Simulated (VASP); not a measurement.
# YSn3 (Pm-3m) in VASP: further runs

The runs below take YSn3 through single point, with PBEsol.

All numbers are computed with VASP 6.6.1; they aren't measurements. Logs are shortened: lines on timing, memory, paths and dates and some standing lists are left out, and cuts for length are marked.

**1. The cell of the first run**

It takes space group Pm-3m (No. 221, cubic). Conventional cell: a = 4.453 Å, b = 4.453 Å, c = 4.453 Å, α = 90.00°, β = 90.00°, γ = 90.00°. Within 4.1 Å of Y (site symmetry m-3m) lie 12 Sn at 3.15 Å. Within 4.1 Å of Sn (site symmetry 4/mmm) lie 4 Y at 3.15 Å and 8 Sn at 3.15 Å.

**2. Single point, PBEsol (22.08 Å³/atom)**

Contents of INCAR:

```
SYSTEM = YSn3
  PREC = Accurate
  ENCUT = 520
  EDIFF = 1E-6
  ISMEAR = 0
  SIGMA = 0.1
  LREAL = .False.
  LASPH = .True.
  NELM = 80
  ALGO = Fast
  ISIF = 2
  LWAVE = .False.
  LCHARG = .False.
  GGA = PS
  NBANDS = 34
```

Contents of KPOINTS:

```
Automatic mesh
0
Gamma
  10 10 10
  0 0 0
```

Contents of POSCAR:

```
YSn3
1.0
    4.4532740521      0.0000000000      0.0000000000
    0.0000000000      4.4532740521      0.0000000000
    0.0000000000      0.0000000000      4.4532740521
Y Sn
1 3
Direct
    0.0000000000      0.0000000000      0.0000000000
    0.0000000000      0.5000000000      0.5000000000
    0.5000000000      0.0000000000      0.5000000000
    0.5000000000      0.5000000000      0.0000000000
```

Potentials or basis: VASP PAW PBE potentials, release 64 (Y_sv, Sn_d).

The run is started by

```console
> cat potpaw_PBE.64/Y_sv/POTCAR potpaw_PBE.64/Sn_d/POTCAR > POTCAR
> mpirun -np 1 vasp_std > vasp.out
```

OUTCAR:

```text
SYSTEM = YSn3
   PREC = Accurate
   ENCUT = 520
   EDIFF = 1E-6
   ISMEAR = 0
   LREAL = .False.
   LASPH = .True.
   NELM = 80
   ISIF = 2
   GGA = PS

 ion  position               nearest neighbor table
   1  0.000  0.000  0.000-   2 3.15   3 3.15   4 3.15   2 3.15   3 3.15   2 3.15   4 3.15   2 3.15
                             3 3.15   4 3.15   3 3.15   4 3.15
   2  0.000  0.500  0.500-   1 3.15   3 3.15   4 3.15   1 3.15   4 3.15   1 3.15   3 3.15   1 3.15
                             3 3.15   4 3.15   4 3.15   3 3.15
   3  0.500  0.000  0.500-   1 3.15   2 3.15   4 3.15   1 3.15   4 3.15   2 3.15   4 3.15   4 3.15
                             1 3.15   2 3.15   1 3.15   2 3.15
   4  0.500  0.500  0.000-   1 3.15   2 3.15   3 3.15   2 3.15   3 3.15   1 3.15   3 3.15   3 3.15
                             1 3.15   2 3.15   2 3.15   1 3.15

  LATTYP: Found a simple cubic cell.
 ALAT       =     4.4532740521

  Lattice vectors:

 A1 = (   4.4532740521,   0.0000000000,   0.0000000000)
 A2 = (   0.0000000000,   4.4532740521,   0.0000000000)
 A3 = (   0.0000000000,   0.0000000000,   4.4532740521)

Analysis of symmetry for initial positions (statically):
=====================================================================
 Subroutine PRICEL returns:
 Original cell was already a primitive cell.

 Routine SETGRP: Setting up the symmetry group for a
 simple cubic supercell.

 Subroutine GETGRP returns: Found 48 space group operations
 (whereof 48 operations were pure point group operations)
 out of a pool of 48 trial point group operations.

The static configuration has the point symmetry O_h .

Analysis of symmetry for dynamics (positions and initial velocities):
=====================================================================
 Subroutine PRICEL returns:
 Original cell was already a primitive cell.

 Routine SETGRP: Setting up the symmetry group for a
 simple cubic supercell.

 Subroutine GETGRP returns: Found 48 space group operations
 (whereof 48 operations were pure point group operations)
 out of a pool of 48 trial point group operations.

The dynamic configuration has the point symmetry O_h .

 Subroutine INISYM returns: Found 48 space group operations
 (whereof 48 operations are pure point group operations),
 and found     1 'primitive' translations

----------------------------------------------------------------------------------------

                                     Primitive cell

  volume of cell :      88.3158

  direct lattice vectors                    reciprocal lattice vectors
     4.453274052  0.000000000  0.000000000     0.224553887  0.000000000  0.000000000
     0.000000000  4.453274052  0.000000000     0.000000000  0.224553887  0.000000000
     0.000000000  0.000000000  4.453274052     0.000000000  0.000000000  0.224553887

  length of vectors
     4.453274052  4.453274052  4.453274052     0.224553887  0.224553887  0.224553887

  position of ions in fractional coordinates (direct lattice)
     0.000000000  0.000000000  0.000000000
     0.000000000  0.500000000  0.500000000
     0.500000000  0.000000000  0.500000000
     0.500000000  0.500000000  0.000000000

  ion indices of the primitive-cell ions
   primitive index   ion index
                 1           1
                 2           2
                 3           3
                 4           4

----------------------------------------------------------------------------------------

 KPOINTS: Automatic mesh

Automatic generation of k-mesh.
 Grid dimensions read from file:
 generate k-points for:   10   10   10

 Generating k-lattice:

  Cartesian coordinates                     Fractional coordinates (reciprocal lattice)
     0.022455389  0.000000000  0.000000000     0.100000000  0.000000000  0.000000000
     0.000000000  0.022455389  0.000000000     0.000000000  0.100000000  0.000000000
     0.000000000  0.000000000  0.022455389     0.000000000  0.000000000  0.100000000

  Length of vectors
     0.022455389  0.022455389  0.022455389

  Shift w.r.t. Gamma in fractional coordinates (k-lattice)
[... 44 lines left out ...]
  energy-cutoff  :      520.00
  volume of cell :       88.32
 maximum number of plane-waves:      2408
 NGX is ok and might be reduce to    36
   NGX = 17   NGY = 17   NGZ = 17

 number of electron      52.9999976 magnetization

 Free energy of the ion-electron system (eV)
  ---------------------------------------------------
  ext. energy  EPLUGINS =         0.00000000
  ---------------------------------------------------
  free energy    TOTEN  =       -21.22997003 eV

  energy without entropy =      -21.21760527  energy(sigma->0) =      -21.22378765

 E-fermi :   9.6887     XC(G=0): -11.4426

 val. band max:        9.6855151814   @ k =   0.4000   0.1000   0.0000
 cond. band min:       9.7209939111   @ k =   0.5000   0.4000   0.0000
 fundamental gap:      0.0354787298
 Fermi energy:         9.6886697672

 k-point     1 :       0.0000    0.0000    0.0000
  band No.  band energies     occupation
      1     -33.1542      2.00000
      2     -13.2743      2.00000
      3     -13.2743      2.00000
      4     -13.2743      2.00000
      5     -12.1395      2.00000
      6     -12.1395      2.00000
[... 26 lines left out ...]
     33      12.0785      0.00000
     34      12.0785      0.00000

 k-point     2 :       0.1000    0.0000    0.0000
  band No.  band energies     occupation
      1     -33.1540      2.00000
      2     -13.2857      2.00000
      3     -13.2801      2.00000
      4     -13.2801      2.00000
      5     -12.1378      2.00000
      6     -12.1281      2.00000
[... 26 lines left out ...]
     33      12.3177      0.00000
     34      13.2900      0.00000

 k-point     3 :       0.2000    0.0000    0.0000
  band No.  band energies     occupation
      1     -33.1535      2.00000
      2     -13.3150      2.00000
      3     -13.2949      2.00000
      4     -13.2949      2.00000
      5     -12.1333      2.00000
      6     -12.0956      2.00000
[... 26 lines left out ...]
     33      13.2203      0.00000
     34      14.1398      0.00000
[... 704 lines left out ...]
 k-point    23 :       0.2000    0.1000    0.1000
  band No.  band energies     occupation
      1     -33.1532      2.00000
      2     -13.3337      2.00000
      3     -13.3003      2.00000
      4     -13.3000      2.00000
      5     -12.1179      2.00000
      6     -12.1007      2.00000
[... 26 lines left out ...]
     33      12.8878      0.00000
     34      14.0332      0.00000

 k-point    24 :       0.3000    0.1000    0.1000
  band No.  band energies     occupation
      1     -33.1526      2.00000
      2     -13.3581      2.00000
      3     -13.3202      2.00000
      4     -13.3147      2.00000
      5     -12.1107      2.00000
      6     -12.0680      2.00000
[... 26 lines left out ...]
     33      13.2359      0.00000
     34      14.1413      0.00000

 [... further k-points ...]

------------------------ aborting loop because EDIFF is reached ----------------------------------------

  FORCE on cell =-STRESS in cart. coord.  units (eV):
  Direction    XX          YY          ZZ          XY          YZ          ZX
  --------------------------------------------------------------------------------------
  -------------------------------------------------------------------------------------
  Total        6.0108487      6.0108487      6.0108487     -0.0000000     -0.0000000     -0.0000000
  in kB      109.0455923    109.0455923    109.0455923     -0.0000000     -0.0000000     -0.0000000
  external PRESSURE =     109.0455923 kB  Pullay stress =       0.0000000 kB

 VOLUME and BASIS-vectors are now :
 -----------------------------------------------------------------------------
  energy-cutoff  :      520.00
  volume of cell :       88.32
      direct lattice vectors                 reciprocal lattice vectors
     4.453274052  0.000000000  0.000000000     0.224553887  0.000000000  0.000000000
     0.000000000  4.453274052  0.000000000     0.000000000  0.224553887  0.000000000
     0.000000000  0.000000000  4.453274052     0.000000000  0.000000000  0.224553887

 POSITION                                       TOTAL-FORCE (eV/Angst)
 -----------------------------------------------------------------------------------
      0.00000      0.00000      0.00000         0.000000      0.000000      0.000000
      0.00000      2.22664      2.22664         0.000000      0.000000      0.000000
      2.22664      0.00000      2.22664         0.000000      0.000000      0.000000
      2.22664      2.22664      0.00000         0.000000      0.000000      0.000000
 -----------------------------------------------------------------------------------
    total drift:                                0.000000      0.000000      0.000000

  FREE ENERGIE OF THE ION-ELECTRON SYSTEM (eV)
  ---------------------------------------------------
  free  energy   TOTEN  =       -21.2299700347 eV

  energy  without entropy=      -21.2176052726  energy(sigma->0) =      -21.22378765
```

Run time: 9.5 min. Hardware: 1 thread of Oxide Virtual Turin-like, shared host; peak memory 0.29 GiB.

Results:

| Quantity | Value |
| --- | --- |
| Free energy | -21.2300 eV |
| Pressure | 10.9 GPa |
| Band gap on the k mesh | zero (an odd number of electrons rules out a gap without spin polarisation) |

Levels at points of the mesh, in eV from the Fermi level:
| k point | band 24 | band 25 | band 26 | band 27 | band 28 | band 29 |
| --- | --- | --- | --- | --- | --- | --- |
| (0.00, 0.00, 0.00) | -3.65 | -3.65 | 1.23 | 1.23 | 1.23 | 1.34 |
| (0.50, 0.00, 0.00) | -3.38 | -2.60 | -0.44 | -0.44 | 0.33 | 0.54 |
| (0.50, 0.50, 0.00) | -2.00 | -2.00 | -0.89 | -0.34 | 0.78 | 0.78 |
| (0.50, 0.50, 0.50) | -4.23 | -4.23 | -4.23 | 0.99 | 2.56 | 2.56 |

Caveat: the cell stands under pressure; the PAW data sets were made with another functional, which shifts forces and pressure a little; spin-orbit coupling is left out, which moves the levels of the heavy elements.

**3. Single point, PBEsol (22.83 Å³/atom)**

This run uses another cell than the first one, of 22.83 Å³/atom.

Contents of INCAR:

```
SYSTEM = YSn3
ALGO     = Fast           ! electronic algorithm
EDIFF    = 1E-6           ! SCF threshold, eV
ENCUT    = 520            ! plane-wave cutoff, eV
GGA      = PS             ! functional
ISIF     = 2              ! what is computed and relaxed
ISMEAR   = 0              ! smearing method
LASPH    = .TRUE.         ! aspherical terms in the spheres
LCHARG   = .FALSE.        ! write CHGCAR
LREAL    = .FALSE.        ! projectors in reciprocal space
LWAVE    = .FALSE.        ! write WAVECAR
NBANDS   = 34             ! bands
NELM     = 60             ! most SCF steps
PREC     = Accurate       ! precision mode
SIGMA    = 0.1            ! smearing width, eV
```

Contents of KPOINTS:

```
k-points
0
G
  10 10 10
  0 0 0
```

Contents of POSCAR:

```
YSn3
1.0
    4.5033150277      0.0000000000      0.0000000000
    0.0000000000      4.5033150277      0.0000000000
    0.0000000000      0.0000000000      4.5033150277
Y Sn
1 3
Direct
    0.0000000000      0.0000000000      0.0000000000
    0.0000000000      0.5000000000      0.5000000000
    0.5000000000      0.0000000000      0.5000000000
    0.5000000000      0.5000000000      0.0000000000
```

Potentials or basis: VASP PAW PBE potentials, release 64 (Y_sv, Sn_d).

The run is started by

```console
> cat potpaw_PBE.64/Y_sv/POTCAR potpaw_PBE.64/Sn_d/POTCAR > POTCAR
> mpirun -np 1 vasp_std > vasp.out
```

Run time: 9.1 min. Hardware: 1 thread of Oxide Virtual Turin-like, shared host; peak memory 0.29 GiB.

Results (log left out):

```
Free energy            : -21.4026 eV
Pressure               : 7.4 GPa
Band gap on the k mesh : zero (an odd number of electrons rules out a gap without spin polarisation)
```

Levels at points of the mesh, in eV from the Fermi level:
```csv
k point,band 23,band 24,band 25,band 26,band 27,band 28,band 29,band 30
"(0.00, 0.00, 0.00)",-3.53,-3.53,-3.53,1.23,1.23,1.23,1.32,1.93
"(0.50, 0.00, 0.00)",-3.25,-3.25,-2.48,-0.43,-0.43,0.24,0.55,1.37
"(0.50, 0.50, 0.00)",-5.41,-1.91,-1.91,-0.88,-0.29,0.71,0.71,1.67
"(0.50, 0.50, 0.50)",-5.84,-4.12,-4.12,-4.12,0.90,2.51,2.51,3.60
```

Caveat: the cell stands under pressure; the PAW data sets were made with another functional, which shifts forces and pressure a little; spin-orbit coupling is left out, which moves the levels of the heavy elements.

**4. Single point, PBEsol (23.58 Å³/atom)**

This run uses another cell than the first one, of 23.58 Å³/atom.

Contents of INCAR:

```
SYSTEM = YSn3
ALGO = Fast
EDIFF = 1E-6
ENCUT = 520
GGA = PS
ISIF = 2
ISMEAR = 0
LASPH = .TRUE.
LCHARG = .TRUE.
LELF = .TRUE.
LREAL = .FALSE.
LVHAR = .TRUE.
LWAVE = .FALSE.
NBANDS = 34
NELM = 80
PREC = Accurate
SIGMA = 0.1
```

KPOINTS is that of step 3.

Contents of POSCAR:

```
YSn3
1.0
    4.5522679393      0.0000000000      0.0000000000
    0.0000000000      4.5522679393      0.0000000000
    0.0000000000      0.0000000000      4.5522679393
Y Sn
1 3
Direct
    0.0000000000      0.0000000000      0.0000000000
    0.0000000000      0.5000000000      0.5000000000
    0.5000000000      0.0000000000      0.5000000000
    0.5000000000      0.5000000000      0.0000000000
```

The run is started by

```console
> cat potpaw_PBE.64/Y_sv/POTCAR potpaw_PBE.64/Sn_d/POTCAR > POTCAR
> mpirun -np 1 vasp_std > vasp.out
```

Wall time 7 min (1 thread of Oxide Virtual Turin-like, shared host); peak memory 0.3 GiB.

The run converged. Its results:

```
Free energy            : -21.5153 eV
Pressure               : 4.5 GPa
Band gap on the k mesh : zero (an odd number of electrons rules out a gap without spin polarisation)
```

Levels at points of the mesh, in eV from the Fermi level:
```tsv
k point	band 24	band 25	band 26	band 27	band 28	band 29
(0.00, 0.00, 0.00)	-3.42	-3.42	1.23	1.23	1.23	1.30
(0.50, 0.00, 0.00)	-3.12	-2.36	-0.42	-0.42	0.15	0.56
(0.50, 0.50, 0.00)	-1.82	-1.82	-0.87	-0.25	0.65	0.65
(0.50, 0.50, 0.50)	-4.01	-4.01	-4.01	0.81	2.45	2.45
```

Caveat: the cell stands under pressure; the PAW data sets were made with another functional, which shifts forces and pressure a little; spin-orbit coupling is left out, which moves the levels of the heavy elements.

**5. Single point, PBEsol (24.34 Å³/atom)**

This run uses another cell than the first one, of 24.34 Å³/atom.

Contents of INCAR:

```
ALGO     = Fast           # electronic algorithm
EDIFF    = 1E-6           # SCF threshold, eV
ENCUT    = 520            # plane-wave cutoff, eV
GGA      = PS             # functional
ISIF     = 2              # what is computed and relaxed
ISMEAR   = 0              # smearing method
LASPH    = T              # aspherical terms in the spheres
LCHARG   = F              # write CHGCAR
LREAL    = F              # projectors in reciprocal space
LWAVE    = F              # write WAVECAR
NBANDS   = 34             # bands
NELM     = 80             # most SCF steps
PREC     = Accurate       # precision mode
SIGMA    = 0.1            # smearing width, eV
```

Contents of KPOINTS:

```
k-points
0
Gamma
  10 10 10
```

Contents of POSCAR:

```
YSn3
1.0
    4.6001900708      0.0000000000      0.0000000000
    0.0000000000      4.6001900708      0.0000000000
    0.0000000000      0.0000000000      4.6001900708
Y Sn
1 3
Direct
    0.0000000000      0.0000000000      0.0000000000
    0.0000000000      0.5000000000      0.5000000000
    0.5000000000      0.0000000000      0.5000000000
    0.5000000000      0.5000000000      0.0000000000
```

The run is started by

```console
> cat potpaw_PBE.64/Y_sv/POTCAR potpaw_PBE.64/Sn_d/POTCAR > POTCAR
> mpirun -np 1 vasp_std > vasp.out
```

Run time: 5.1 min. Hardware: 1 thread of Oxide Virtual Turin-like, shared host; peak memory 0.3 GiB.

The run converged. Its results:

```yaml
Free_energy: -21.5771 eV
Pressure: 2.0 GPa
Band_gap_on_the_k_mesh: zero (an odd number of electrons rules out a gap without spin polarisation)
```

Levels at points of the mesh, in eV from the Fermi level:
```
           k point  band 23  band 24  band 25  band 26  band 27  band 28  band 29  band 30
(0.00, 0.00, 0.00)    -3.31    -3.31    -3.31     1.23     1.23     1.23     1.28     1.88
(0.50, 0.00, 0.00)    -3.00    -3.00    -2.25    -0.41    -0.41     0.06     0.57     1.37
(0.50, 0.50, 0.00)    -5.11    -1.74    -1.74    -0.86    -0.21     0.59     0.59     1.61
(0.50, 0.50, 0.50)    -5.43    -3.91    -3.91    -3.91     0.74     2.40     2.40     3.34
```

Caveat: the PAW data sets were made with another functional, which shifts forces and pressure a little; spin-orbit coupling is left out, which moves the levels of the heavy elements.

**6. Single point, PBEsol**

This run uses another cell than the first one, of 25.09 Å³/atom.

Contents of INCAR:

```
SYSTEM = YSn3
PREC = Accurate ; ENCUT = 520
EDIFF = 1E-6 ; ISMEAR = 0
SIGMA = 0.1 ; LREAL = .FALSE.
LASPH = .TRUE. ; NELM = 60
ALGO = Fast ; ISIF = 2
LWAVE = .FALSE. ; LCHARG = .FALSE.
GGA = PS ; NBANDS = 34
```

Contents of KPOINTS:

```
regular mesh
0
G
  10 10 10
  0 0 0
```

Contents of POSCAR:

```
YSn3
1.0
    4.6471340281      0.0000000000      0.0000000000
    0.0000000000      4.6471340281      0.0000000000
    0.0000000000      0.0000000000      4.6471340281
Y Sn
1 3
Direct
    0.0000000000      0.0000000000      0.0000000000
    0.0000000000      0.5000000000      0.5000000000
    0.5000000000      0.0000000000      0.5000000000
    0.5000000000      0.5000000000      0.0000000000
```

Potentials or basis: VASP PAW PBE potentials, release 64 (Y_sv, Sn_d).

The run is started by

```console
> cat potpaw_PBE.64/Y_sv/POTCAR potpaw_PBE.64/Sn_d/POTCAR > POTCAR
> mpirun -np 1 vasp_std > vasp.out
```

Wall time 11 min (1 thread of Oxide Virtual Turin-like, shared host); peak memory 0.3 GiB.

The run converged. Its results:

```
Free energy            : -21.5961 eV
Pressure               : -0.1 GPa
Band gap on the k mesh : zero (an odd number of electrons rules out a gap without spin polarisation)
```

Levels at points of the mesh, in eV from the Fermi level:
| k point | band 24 | band 25 | band 26 | band 27 | band 28 | band 29 |
| --- | --- | --- | --- | --- | --- | --- |
| (0.00, 0.00, 0.00) | -3.21 | -3.21 | 1.22 | 1.22 | 1.22 | 1.26 |
| (0.50, 0.00, 0.00) | -2.89 | -2.15 | -0.39 | -0.39 | -0.02 | 0.58 |
| (0.50, 0.50, 0.00) | -1.66 | -1.66 | -0.86 | -0.17 | 0.54 | 0.54 |
| (0.50, 0.50, 0.50) | -3.81 | -3.81 | -3.81 | 0.67 | 2.35 | 2.35 |

Caveat: the PAW data sets were made with another functional, which shifts forces and pressure a little; spin-orbit coupling is left out, which moves the levels of the heavy elements.

**7. Summary**

| cell | gap on the mesh (eV) | pressure (GPa) |
| --- | --- | --- |
| a = 4.453 Å, 4 atoms | none | 10.9 |
| a = 4.503 Å, 4 atoms | none | 7.4 |
| a = 4.552 Å, 4 atoms | none | 4.5 |
| a = 4.600 Å, 4 atoms | none | 2.0 |
| a = 4.647 Å, 4 atoms | none | -0.1 |

Alike in all rows: task single point; level PBEsol; potentials or basis VASP PAW PBE potentials, release 64 (Y_sv, Sn_d); no spin polarisation; k mesh 10 × 10 × 10; cutoff (eV) 520; smearing gaussian 0.1 eV.

Caveats: the PAW data sets were made with another functional, which shifts forces and pressure a little; spin-orbit coupling is left out, which moves the levels of the heavy elements; the cell stands under pressure (at least some runs).

Absolute energies hang on the potentials; compare differences alone.

The gap in the log of VASP goes by the Fermi energy; the results here count the filled bands.